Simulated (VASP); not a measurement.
# YZn: single point with PBE

YZn:

```xyz
2
Lattice="3.5624 0.0000 0.0000 0.0000 3.5624 0.0000 0.0000 0.0000 3.5624" Properties=species:S:1:pos:R:3 pbc="T T T"
Y     0.0000    0.0000    0.0000
Zn    1.7812    1.7812    1.7812
```

The cell comes from a database or a generator and needn't be the stable form of this composition.

| Item | Value |
| --- | --- |
| Program | VASP 6.6.1 |
| Task | single point |
| Functional | PBE |
| Potentials or basis | VASP PAW PBE potentials, release 64 (Y_sv, Zn) |
| Cutoff | 520 eV |
| k mesh | 6 × 6 × 6 |
| Occupations | gaussian, width 0.1 eV |
| Spin | no spin polarisation |
| Dipole correction | no |
| Further INCAR settings | ALGO = Normal; EDIFF = 1e-06; NBANDS = 18 |

```json
{
 "Pressure": "0.9 GPa",
 "Band gap on the k mesh": "none (metal or under the smearing width)"
}
```

Levels at points of the mesh, in eV from the Fermi level:
```csv
k point,band 8,band 9,band 10,band 11,band 12,band 13,band 14,band 15,band 16,band 17
"(0.00, 0.00, 0.00)",-6.92,-6.92,-6.92,-0.07,-0.07,4.25,4.25,4.25,4.71,4.71
"(0.50, 0.00, 0.00)",-6.94,-6.90,-4.11,-3.41,0.38,1.40,1.40,4.38,5.60,7.76
"(0.50, 0.50, 0.00)",-7.01,-6.78,-3.98,-0.19,-0.19,0.15,2.78,2.78,5.57,6.31
"(0.50, 0.50, 0.50)",-6.78,-6.78,-1.91,-1.91,-1.91,-0.48,5.20,5.20,5.20,5.70
```

It took 22 s on 1 thread of Intel(R) Xeon(R) Platinum 8259CL CPU @ 2.50GHz (Skylake/Cascade Lake), with other jobs on the host, peak memory 0.17 GiB.
